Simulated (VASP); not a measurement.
**TiSe2: exact exchange and RPA correlation**

How do cheaper functionals compare with the RPA for TiSe2, and at what cost? The scan starts from a database cell, scaled to the smallest volume of the series. The cell is of the CdI2 type, one of the forms listed for this formula. The start is a cell from a database of measured crystal structures.

Calculated with VASP 6.6.1; PBE, no spin polarisation; plane waves and PAW (Se_GW, Ti_sv_GW), in the first sound run; inputs show where later runs differ.

Report form: the programs' logs are mostly left out.

### 1. Set-up

Symmetry: P-3m1, No. 164, trigonal system. The conventional cell has a = 3.464 Å, b = 3.464 Å, c = 5.881 Å, α = 90.00°, β = 90.00°, γ = 120.00°. Se has 3 Ti at 2.50 Å nearest. Ti has 6 Se at 2.50 Å nearest. Farther neighbours and most contacts between anions are not listed.

As a file:

```cif
data_structure
_symmetry_space_group_name_H-M 'P 1'
_symmetry_Int_Tables_number 1
_cell_length_a 3.4638
_cell_length_b 3.4638
_cell_length_c 5.8814
_cell_angle_alpha 90.000
_cell_angle_beta 90.000
_cell_angle_gamma 120.000
_cell_volume 61.11
loop_
_atom_site_label
_atom_site_type_symbol
_atom_site_fract_x
_atom_site_fract_y
_atom_site_fract_z
_atom_site_occupancy
Se1 Se 0.66667 0.33333 0.74480 1
Se2 Se 0.33333 0.66667 0.25520 1
Ti3 Ti 0.00000 0.00000 0.00000 1
```

### 2. Orbitals, volume ratio 0.94

RPA gives no stress here, so the energy is scanned over volumes, at one cutoff and mesh. Volumes are given as ratios to a reference cell, and this first cell is that cell scaled to 0.94. Each point starts from PBE orbitals, tightly converged.

File INCAR:

```
SYSTEM = TiSe2
PREC = Accurate
ENCUT = 430
EDIFF = 1E-08
NELM = 100
ISMEAR = 0
SIGMA = 0.05
LREAL = .FALSE.
ALGO = Normal
GGA = PE
NBANDS = 18
LORBIT = 11
LWAVE = .TRUE.
LCHARG = .FALSE.
KPAR = 4
```

File POSCAR:

```
TiSe2
1.0
    3.4638164804      0.0000000000      0.0000000000
   -1.7319082402      2.9997530661      0.0000000000
    0.0000000000      0.0000000000      5.8814349967
Se Ti
2 1
Direct
    0.6666666667      0.3333333333      0.7448000000
    0.3333333333      0.6666666667      0.2552000000
    0.0000000000      0.0000000000      0.0000000000
```

File KPOINTS:

```
Automatic mesh
0
Gamma
5 5 3
0 0 0
```

The projector-augmented-wave data sets are Se_GW and Ti_sv_GW (PBE family, release 64).

Launch:

```sh
$ mpirun -np 4 vasp_std
```

Wall time 3.4 s (4 MPI ranks of Intel Xeon 6975P-C (Granite Rapids), shared host); peak memory 0.62 GiB; 11 s of CPU time.

This run has no spin polarisation, although Ti can carry a moment. The k-mesh is coarse for a metal. LASPH is off, so gradient terms of the non-spherical density inside the spheres are left out; for open d or f shells this can shift gaps and moments.

This step gave:

```yaml
free_energy_toten: -20.26 eV
energy_at_zero_smearing: -20.26 eV
fermi_energy: 5.487 eV
pressure: 7.210 GPa
```

### 3. Exact exchange, volume ratio 0.94

This step: Hartree-Fock energy on PBE orbitals, no spin polarisation; plane waves and PAW (Se_GW, Ti_sv_GW) (VASP 6.6.1).

The Hartree-Fock energy is evaluated once on these orbitals (ALGO = Eigenval, NELM = 1), without letting them relax. It uses the mesh of the correlation step, and the total energy is their sum.

File INCAR:

```
SYSTEM = TiSe2
PREC = Accurate
ENCUT = 430
ISMEAR = 0
SIGMA = 0.05
LREAL = .FALSE.
GGA = PE
NBANDS = 18
ALGO = Eigenval
NELM = 1
LHFCALC = .TRUE.
AEXX = 1
ALDAC = 0
AGGAC = 0
PRECFOCK = Normal
LWAVE = .FALSE.
LCHARG = .FALSE.
```

POSCAR is that of step 2.

KPOINTS is that of step 2.

The WAVECAR or CHGCAR of an earlier step is read.

Launch:

```sh
$ mpirun -np 4 vasp_std
```

The job ended after 35 s (4 MPI ranks; peak memory 0.51 GiB).

The k-mesh is coarse for unscreened exact exchange, which converges slowly with it.

This step gave:

| Property | Result |
| --- | --- |
| free energy (TOTEN) | -38.43 eV |
| energy at zero smearing | -38.43 eV |

The Hartree-Fock energy on these orbitals is -12.8104 eV an atom.

### 4. Empty bands, volume ratio 0.94

This step: PBE, no spin polarisation; plane waves and PAW (Se_GW, Ti_sv_GW) (VASP 6.6.1).

ALGO = Exact makes the empty bands from the converged ground state in one step. A metal has no such long-wavelength limit here, so LOPTICS is left off.

File INCAR:

```
SYSTEM = TiSe2
PREC = Accurate
ENCUT = 430
ISMEAR = 0
SIGMA = 0.05
LREAL = .FALSE.
GGA = PE
NBANDS = 1200
ALGO = Exact
NELM = 1
LWAVE = .TRUE.
LCHARG = .FALSE.
```

POSCAR is that of step 3.

KPOINTS is that of step 3.

Launch:

```sh
$ mpirun -np 4 vasp_std
```

It took 12 s on 4 MPI ranks; peak memory 1.3 GiB.

WAVECAR now holds 1200 bands for 24 electrons.

### 5. RPA correlation, volume ratio 0.94

This step: RPA correlation on PBE orbitals, no spin polarisation; plane waves and PAW (Se_GW, Ti_sv_GW) (VASP 6.6.1).

The RPA correlation energy follows from the response function on imaginary frequencies; VASP computes it for a row of response cutoffs and extrapolates.

File INCAR:

```
SYSTEM = TiSe2
PREC = Accurate
ENCUT = 430
ISMEAR = 0
SIGMA = 0.05
LREAL = .FALSE.
GGA = PE
NBANDS = 1200
ALGO = ACFDT
ENCUTGW = 200
NOMEGA = 16
PRECFOCK = Fast
LWAVE = .FALSE.
LCHARG = .FALSE.
```

POSCAR is that of step 4.

KPOINTS is that of step 4.

Launch:

```sh
$ mpirun -np 4 vasp_std
```

It took 26 min on 4 MPI ranks; peak memory 2.7 GiB.

This step gave:

- RPA correlation energy: -40.12 eV

Extrapolated by the program to an infinite response cutoff, the correlation energy is -13.375 eV an atom.

### 6. Orbitals for comparison: HSE06, volume ratio 0.94

This step: PBE, no spin polarisation; plane waves and PAW (Se_GW, Ti_sv_GW) (VASP 6.6.1).

A hybrid converges faster from good orbitals, so a cheap PBE run writes WAVECAR first.

File INCAR:

```
SYSTEM = TiSe2
PREC = Accurate
ENCUT = 430
EDIFF = 1E-05
NELM = 100
ISMEAR = 0
SIGMA = 0.05
LREAL = .FALSE.
ALGO = Normal
GGA = PE
NBANDS = 18
LORBIT = 11
LWAVE = .TRUE.
LCHARG = .FALSE.
KPAR = 4
```

POSCAR is that of step 5.

KPOINTS is that of step 5.

Launch:

```sh
$ mpirun -np 4 vasp_std
```

Run time: 2.4 s. Hardware: 4 MPI ranks; peak memory 0.62 GiB.

Numbers from this step:

- free energy (TOTEN): -20.26 eV
- energy at zero smearing: -20.26 eV
- Fermi energy: 5.486 eV
- pressure: 7.236 GPa

The run ends at a pressure of 7.24 GPa, with forces up to 0.82 eV/Å.

### 7. Comparison: HSE06, volume ratio 0.94

This step: HSE06, no spin polarisation; plane waves and PAW (Se_GW, Ti_sv_GW) (VASP 6.6.1).

For comparison the same cell is computed with HSE06.

File INCAR:

```
SYSTEM = TiSe2
PREC = Accurate
ENCUT = 430
EDIFF = 1E-06
NELM = 100
ISMEAR = 0
SIGMA = 0.05
LREAL = .FALSE.
ALGO = Normal
LHFCALC = .TRUE.
AEXX = 0.25
GGA = PE
HFSCREEN = 0.2
LASPH = .TRUE.
NBANDS = 18
PRECFOCK = Fast
LWAVE = .FALSE.
LCHARG = .FALSE.
KPAR = 4
```

POSCAR is that of step 6.

KPOINTS is that of step 6.

The WAVECAR or CHGCAR of an earlier step is read.

Launch:

```sh
$ mpirun -np 4 vasp_std
```

Wall time 1.9 min (4 MPI ranks); peak memory 1 GiB; 7.7 min of CPU time.

The k-mesh is coarse for exact exchange; levels may shift by about 0.1 eV on a finer one. The PAW data sets were made with PBE, which is usual practice but a small mismatch for other functionals.

This step gave:

| Item | Value |
| --- | --- |
| free energy (TOTEN) | -24.19 eV |
| energy at zero smearing | -24.18 eV |
| Fermi energy | 5.536 eV |

Its energy is -8.0614 eV an atom, on a zero of its own.

### 8. Orbitals, volume ratio 0.97

This step: PBE, no spin polarisation; plane waves and PAW (Se_GW, Ti_sv_GW) (VASP 6.6.1).

The same chain follows at a volume ratio of 0.97.

File INCAR:

```
SYSTEM = TiSe2
PREC = Accurate
ENCUT = 430
EDIFF = 1E-08
NELM = 100
ISMEAR = 0
SIGMA = 0.05
LREAL = .FALSE.
ALGO = Normal
GGA = PE
NBANDS = 18
LORBIT = 11
LWAVE = .TRUE.
LCHARG = .FALSE.
KPAR = 4
```

File POSCAR:

```
TiSe2
1.0
    3.5002803861      0.0000000000      0.0000000000
   -1.7501401931      3.0313317348      0.0000000000
    0.0000000000      0.0000000000      5.9433493887
Se Ti
2 1
Direct
    0.6666666667      0.3333333333      0.7448000000
    0.3333333333      0.6666666667      0.2552000000
    0.0000000000      0.0000000000      0.0000000000
```

KPOINTS is that of step 7.

Launch:

```sh
$ mpirun -np 4 vasp_std
```

Elapsed: 3.4 s, on 4 MPI ranks; peak memory 0.64 GiB.

The run ends at a pressure of 3.98 GPa, with forces up to 0.46 eV/Å.

### 9. Exact exchange, volume ratio 0.97

This step: Hartree-Fock energy on PBE orbitals, no spin polarisation; plane waves and PAW (Se_GW, Ti_sv_GW) (VASP 6.6.1).

Exact exchange at this point.

File INCAR:

```
SYSTEM = TiSe2
PREC = Accurate
ENCUT = 430
ISMEAR = 0
SIGMA = 0.05
LREAL = .FALSE.
GGA = PE
NBANDS = 18
ALGO = Eigenval
NELM = 1
LHFCALC = .TRUE.
AEXX = 1
ALDAC = 0
AGGAC = 0
PRECFOCK = Normal
LWAVE = .FALSE.
LCHARG = .FALSE.
```

POSCAR is that of step 8.

KPOINTS is that of step 8.

The WAVECAR or CHGCAR of an earlier step is read.

Launch:

```sh
$ mpirun -np 4 vasp_std
```

Run time: 36 s. Hardware: 4 MPI ranks; peak memory 0.5 GiB.

The Hartree-Fock energy on these orbitals is -12.8463 eV an atom.

### 10. Empty bands, volume ratio 0.97

This step: PBE, no spin polarisation; plane waves and PAW (Se_GW, Ti_sv_GW) (VASP 6.6.1).

The empty bands are made again, for the run that follows.

File INCAR:

```
SYSTEM = TiSe2
PREC = Accurate
ENCUT = 430
ISMEAR = 0
SIGMA = 0.05
LREAL = .FALSE.
GGA = PE
NBANDS = 1236
ALGO = Exact
NELM = 1
LWAVE = .TRUE.
LCHARG = .FALSE.
```

POSCAR is that of step 9.

KPOINTS is that of step 9.

Launch:

```sh
$ mpirun -np 4 vasp_std
```

It took 13 s on 4 MPI ranks; peak memory 1.3 GiB; 51 s of CPU time.

WAVECAR now holds 1236 bands for 24 electrons.

### 11. RPA correlation, volume ratio 0.97

This step: RPA correlation on PBE orbitals, no spin polarisation; plane waves and PAW (Se_GW, Ti_sv_GW) (VASP 6.6.1).

RPA correlation at this point.

File INCAR:

```
SYSTEM = TiSe2
PREC = Accurate
ENCUT = 430
ISMEAR = 0
SIGMA = 0.05
LREAL = .FALSE.
GGA = PE
NBANDS = 1236
ALGO = ACFDT
ENCUTGW = 200
NOMEGA = 16
PRECFOCK = Fast
LWAVE = .FALSE.
LCHARG = .FALSE.
```

POSCAR is that of step 10.

KPOINTS is that of step 10.

Launch:

```sh
$ mpirun -np 4 vasp_std
```

It took 29 min on 4 MPI ranks; peak memory 2.8 GiB; 1.9 h of CPU time.

Extrapolated by the program to an infinite response cutoff, the correlation energy is -13.354 eV an atom, +20 meV against the point before.

### 12. Orbitals for comparison: HSE06, volume ratio 0.97

This step: PBE, no spin polarisation; plane waves and PAW (Se_GW, Ti_sv_GW) (VASP 6.6.1).

Starting orbitals, as before.

File INCAR:

```
SYSTEM = TiSe2
PREC = Accurate
ENCUT = 430
EDIFF = 1E-05
NELM = 100
ISMEAR = 0
SIGMA = 0.05
LREAL = .FALSE.
ALGO = Normal
GGA = PE
NBANDS = 18
LORBIT = 11
LWAVE = .TRUE.
LCHARG = .FALSE.
KPAR = 4
```

POSCAR is that of step 11.

KPOINTS is that of step 11.

Launch:

```sh
$ mpirun -np 4 vasp_std
```

Elapsed: 2.8 s, on 4 MPI ranks; peak memory 0.62 GiB; 9.2 s of CPU time.

The run ends at a pressure of 3.96 GPa, with forces up to 0.46 eV/Å.

### 13. Comparison: HSE06, volume ratio 0.97

This step: HSE06, no spin polarisation; plane waves and PAW (Se_GW, Ti_sv_GW) (VASP 6.6.1).

The comparison at this point.

File INCAR:

```
SYSTEM = TiSe2
PREC = Accurate
ENCUT = 430
EDIFF = 1E-06
NELM = 100
ISMEAR = 0
SIGMA = 0.05
LREAL = .FALSE.
ALGO = Normal
LHFCALC = .TRUE.
AEXX = 0.25
GGA = PE
HFSCREEN = 0.2
LASPH = .TRUE.
NBANDS = 18
PRECFOCK = Fast
LWAVE = .FALSE.
LCHARG = .FALSE.
KPAR = 4
```

POSCAR is that of step 12.

KPOINTS is that of step 12.

The run starts from files that an earlier step left in the folder.

Launch:

```sh
$ mpirun -np 4 vasp_std
```

Wall time 2 min (4 MPI ranks); peak memory 1 GiB.

Its energy is -8.0784 eV an atom, on a zero of its own.

### 14. Orbitals, volume ratio 1

This step: PBE, no spin polarisation; plane waves and PAW (Se_GW, Ti_sv_GW) (VASP 6.6.1).

The same chain follows at a volume ratio of 1.

File INCAR:

```
SYSTEM = TiSe2
PREC = Accurate
ENCUT = 430
EDIFF = 1E-08
NELM = 100
ISMEAR = 0
SIGMA = 0.05
LREAL = .FALSE.
ALGO = Normal
GGA = PE
NBANDS = 18
LORBIT = 11
LWAVE = .TRUE.
LCHARG = .FALSE.
KPAR = 4
```

File POSCAR:

```
TiSe2
1.0
    3.5360000000      0.0000000000      0.0000000000
   -1.7680000000      3.0622658278      0.0000000000
    0.0000000000      0.0000000000      6.0040000000
Se Ti
2 1
Direct
    0.6666666667      0.3333333333      0.7448000000
    0.3333333333      0.6666666667      0.2552000000
    0.0000000000      0.0000000000      0.0000000000
```

KPOINTS is that of step 13.

Launch:

```sh
$ mpirun -np 4 vasp_std
```

Elapsed: 3.2 s, on 4 MPI ranks; peak memory 0.63 GiB; 11 s of CPU time.

The run ends at a pressure of 1.21 GPa, with forces up to 0.15 eV/Å.

### 15. Exact exchange, volume ratio 1

This step: Hartree-Fock energy on PBE orbitals, no spin polarisation; plane waves and PAW (Se_GW, Ti_sv_GW) (VASP 6.6.1).

File INCAR:

```
SYSTEM = TiSe2
PREC = Accurate
ENCUT = 430
ISMEAR = 0
SIGMA = 0.05
LREAL = .FALSE.
GGA = PE
NBANDS = 18
ALGO = Eigenval
NELM = 1
LHFCALC = .TRUE.
AEXX = 1
ALDAC = 0
AGGAC = 0
PRECFOCK = Normal
LWAVE = .FALSE.
LCHARG = .FALSE.
```

POSCAR is that of step 14.

KPOINTS is that of step 14.

The run starts from files that an earlier step left in the folder.

Launch:

```sh
$ mpirun -np 4 vasp_std
```

The job ended after 36 s (4 MPI ranks; peak memory 0.52 GiB).

The Hartree-Fock energy on these orbitals is -12.8665 eV an atom.

### 16. Empty bands, volume ratio 1

This step: PBE, no spin polarisation; plane waves and PAW (Se_GW, Ti_sv_GW) (VASP 6.6.1).

File INCAR:

```
SYSTEM = TiSe2
PREC = Accurate
ENCUT = 430
ISMEAR = 0
SIGMA = 0.05
LREAL = .FALSE.
GGA = PE
NBANDS = 1284
ALGO = Exact
NELM = 1
LWAVE = .TRUE.
LCHARG = .FALSE.
```

POSCAR is that of step 15.

KPOINTS is that of step 15.

Launch:

```sh
$ mpirun -np 4 vasp_std
```

Run time: 15 s. Hardware: 4 MPI ranks; peak memory 1.4 GiB.

WAVECAR now holds 1284 bands for 24 electrons.

### 17. RPA correlation, volume ratio 1

This step: RPA correlation on PBE orbitals, no spin polarisation; plane waves and PAW (Se_GW, Ti_sv_GW) (VASP 6.6.1).

File INCAR:

```
SYSTEM = TiSe2
PREC = Accurate
ENCUT = 430
ISMEAR = 0
SIGMA = 0.05
LREAL = .FALSE.
GGA = PE
NBANDS = 1284
ALGO = ACFDT
ENCUTGW = 200
NOMEGA = 16
PRECFOCK = Fast
LWAVE = .FALSE.
LCHARG = .FALSE.
```

POSCAR is that of step 16.

KPOINTS is that of step 16.

Launch:

```sh
$ mpirun -np 4 vasp_std
```

Wall time 33 min (4 MPI ranks); peak memory 3 GiB.

Extrapolated by the program to an infinite response cutoff, the correlation energy is -13.338 eV an atom, +17 meV against the point before.

### 18. Orbitals for comparison: HSE06, volume ratio 1

This step: PBE, no spin polarisation; plane waves and PAW (Se_GW, Ti_sv_GW) (VASP 6.6.1).

File INCAR:

```
SYSTEM = TiSe2
PREC = Accurate
ENCUT = 430
EDIFF = 1E-05
NELM = 100
ISMEAR = 0
SIGMA = 0.05
LREAL = .FALSE.
ALGO = Normal
GGA = PE
NBANDS = 18
LORBIT = 11
LWAVE = .TRUE.
LCHARG = .FALSE.
KPAR = 4
```

POSCAR is that of step 17.

KPOINTS is that of step 17.

Launch:

```sh
$ mpirun -np 4 vasp_std
```

Wall time 3 s (4 MPI ranks); peak memory 0.64 GiB.

The run ends at a pressure of 1.21 GPa, with forces up to 0.14 eV/Å.

### 19. Comparison: HSE06, volume ratio 1

This step: HSE06, no spin polarisation; plane waves and PAW (Se_GW, Ti_sv_GW) (VASP 6.6.1).

File INCAR:

```
SYSTEM = TiSe2
PREC = Accurate
ENCUT = 430
EDIFF = 1E-06
NELM = 100
ISMEAR = 0
SIGMA = 0.05
LREAL = .FALSE.
ALGO = Normal
LHFCALC = .TRUE.
AEXX = 0.25
GGA = PE
HFSCREEN = 0.2
LASPH = .TRUE.
NBANDS = 18
PRECFOCK = Fast
LWAVE = .FALSE.
LCHARG = .FALSE.
KPAR = 4
```

POSCAR is that of step 18.

KPOINTS is that of step 18.

The WAVECAR or CHGCAR of an earlier step is read.

Launch:

```sh
$ mpirun -np 4 vasp_std
```

Elapsed: 2 min, on 4 MPI ranks; peak memory 1.1 GiB.

Its energy is -8.0848 eV an atom, on a zero of its own.

### 20. Orbitals, volume ratio 1.03

This step: PBE, no spin polarisation; plane waves and PAW (Se_GW, Ti_sv_GW) (VASP 6.6.1).

The same chain follows at a volume ratio of 1.03.

File INCAR:

```
SYSTEM = TiSe2
PREC = Accurate
ENCUT = 430
EDIFF = 1E-08
NELM = 100
ISMEAR = 0
SIGMA = 0.05
LREAL = .FALSE.
ALGO = Normal
GGA = PE
NBANDS = 18
LORBIT = 11
LWAVE = .TRUE.
LCHARG = .FALSE.
KPAR = 4
```

File POSCAR:

```
TiSe2
1.0
    3.5710121780      0.0000000000      0.0000000000
   -1.7855060890      3.0925872634      0.0000000000
    0.0000000000      0.0000000000      6.0634494108
Se Ti
2 1
Direct
    0.6666666667      0.3333333333      0.7448000000
    0.3333333333      0.6666666667      0.2552000000
    0.0000000000      0.0000000000      0.0000000000
```

KPOINTS is that of step 19.

Launch:

```sh
$ mpirun -np 4 vasp_std
```

Run time: 3.8 s. Hardware: 4 MPI ranks; peak memory 0.64 GiB; 13 s of CPU time.

The run ends at a pressure of -1.18 GPa, with forces up to 0.14 eV/Å.

### 21. Exact exchange, volume ratio 1.03

This step: Hartree-Fock energy on PBE orbitals, no spin polarisation; plane waves and PAW (Se_GW, Ti_sv_GW) (VASP 6.6.1).

File INCAR:

```
SYSTEM = TiSe2
PREC = Accurate
ENCUT = 430
ISMEAR = 0
SIGMA = 0.05
LREAL = .FALSE.
GGA = PE
NBANDS = 18
ALGO = Eigenval
NELM = 1
LHFCALC = .TRUE.
AEXX = 1
ALDAC = 0
AGGAC = 0
PRECFOCK = Normal
LWAVE = .FALSE.
LCHARG = .FALSE.
```

POSCAR is that of step 20.

KPOINTS is that of step 20.

The WAVECAR or CHGCAR of an earlier step is read.

Launch:

```sh
$ mpirun -np 4 vasp_std
```

Wall time 46 s (4 MPI ranks); peak memory 0.51 GiB.

The Hartree-Fock energy on these orbitals is -12.8734 eV an atom.

### 22. Empty bands, volume ratio 1.03

This step: PBE, no spin polarisation; plane waves and PAW (Se_GW, Ti_sv_GW) (VASP 6.6.1).

File INCAR:

```
SYSTEM = TiSe2
PREC = Accurate
ENCUT = 430
ISMEAR = 0
SIGMA = 0.05
LREAL = .FALSE.
GGA = PE
NBANDS = 1312
ALGO = Exact
NELM = 1
LWAVE = .TRUE.
LCHARG = .FALSE.
```

POSCAR is that of step 21.

KPOINTS is that of step 21.

Launch:

```sh
$ mpirun -np 4 vasp_std
```

It took 17 s on 4 MPI ranks; peak memory 1.4 GiB.

WAVECAR now holds 1312 bands for 24 electrons.

### 23. RPA correlation, volume ratio 1.03

This step: RPA correlation on PBE orbitals, no spin polarisation; plane waves and PAW (Se_GW, Ti_sv_GW) (VASP 6.6.1).

File INCAR:

```
SYSTEM = TiSe2
PREC = Accurate
ENCUT = 430
ISMEAR = 0
SIGMA = 0.05
LREAL = .FALSE.
GGA = PE
NBANDS = 1312
ALGO = ACFDT
ENCUTGW = 200
NOMEGA = 16
PRECFOCK = Fast
LWAVE = .FALSE.
LCHARG = .FALSE.
```

POSCAR is that of step 22.

KPOINTS is that of step 22.

Launch:

```sh
$ mpirun -np 4 vasp_std
```

Wall time 38 min (4 MPI ranks); peak memory 3.1 GiB.

Extrapolated by the program to an infinite response cutoff, the correlation energy is -13.324 eV an atom, +14 meV against the point before.

### 24. Orbitals for comparison: HSE06, volume ratio 1.03

This step: PBE, no spin polarisation; plane waves and PAW (Se_GW, Ti_sv_GW) (VASP 6.6.1).

File INCAR:

```
SYSTEM = TiSe2
PREC = Accurate
ENCUT = 430
EDIFF = 1E-05
NELM = 100
ISMEAR = 0
SIGMA = 0.05
LREAL = .FALSE.
ALGO = Normal
GGA = PE
NBANDS = 18
LORBIT = 11
LWAVE = .TRUE.
LCHARG = .FALSE.
KPAR = 4
```

POSCAR is that of step 23.

KPOINTS is that of step 23.

Launch:

```sh
$ mpirun -np 4 vasp_std
```

It took 2.8 s on 4 MPI ranks; peak memory 0.63 GiB; 9.2 s of CPU time.

The run ends at a pressure of -1.16 GPa, with forces up to 0.14 eV/Å.

### 25. Comparison: HSE06, volume ratio 1.03

This step: HSE06, no spin polarisation; plane waves and PAW (Se_GW, Ti_sv_GW) (VASP 6.6.1).

File INCAR:

```
SYSTEM = TiSe2
PREC = Accurate
ENCUT = 430
EDIFF = 1E-06
NELM = 100
ISMEAR = 0
SIGMA = 0.05
LREAL = .FALSE.
ALGO = Normal
LHFCALC = .TRUE.
AEXX = 0.25
GGA = PE
HFSCREEN = 0.2
LASPH = .TRUE.
NBANDS = 18
PRECFOCK = Fast
LWAVE = .FALSE.
LCHARG = .FALSE.
KPAR = 4
```

POSCAR is that of step 24.

KPOINTS is that of step 24.

The WAVECAR or CHGCAR of an earlier step is read.

Launch:

```sh
$ mpirun -np 4 vasp_std
```

Run time: 2 min. Hardware: 4 MPI ranks; peak memory 1.1 GiB.

The gap is read on the k-mesh alone, so it is an upper bound where the band edges lie off the mesh. The gap is under twice the smearing width, so the edge states are partly filled and the run can't tell a small gap from a semimetal.

A gap read on the k-mesh alone can miss the band edges.

Its energy is -8.0807 eV an atom, on a zero of its own.

[end of part 1 of 2]

[Lines on the potential files, build, host, timing and source positions are cut from VASP's logs without a mark.]

[Logs are printed without paths, hosts, clocks, repeated set-up lines and the standing remarks that a program may print on its own settings, such as how far it seeks lower states.]

[Hosts, paths, dates, database ids (printed as entryN), source tags and the programs' standing remarks are cut or masked in the printed files.]

[Pressures printed for these runs are not shown converged in the cutoff: they can be off by several GPa and have the wrong sign.]
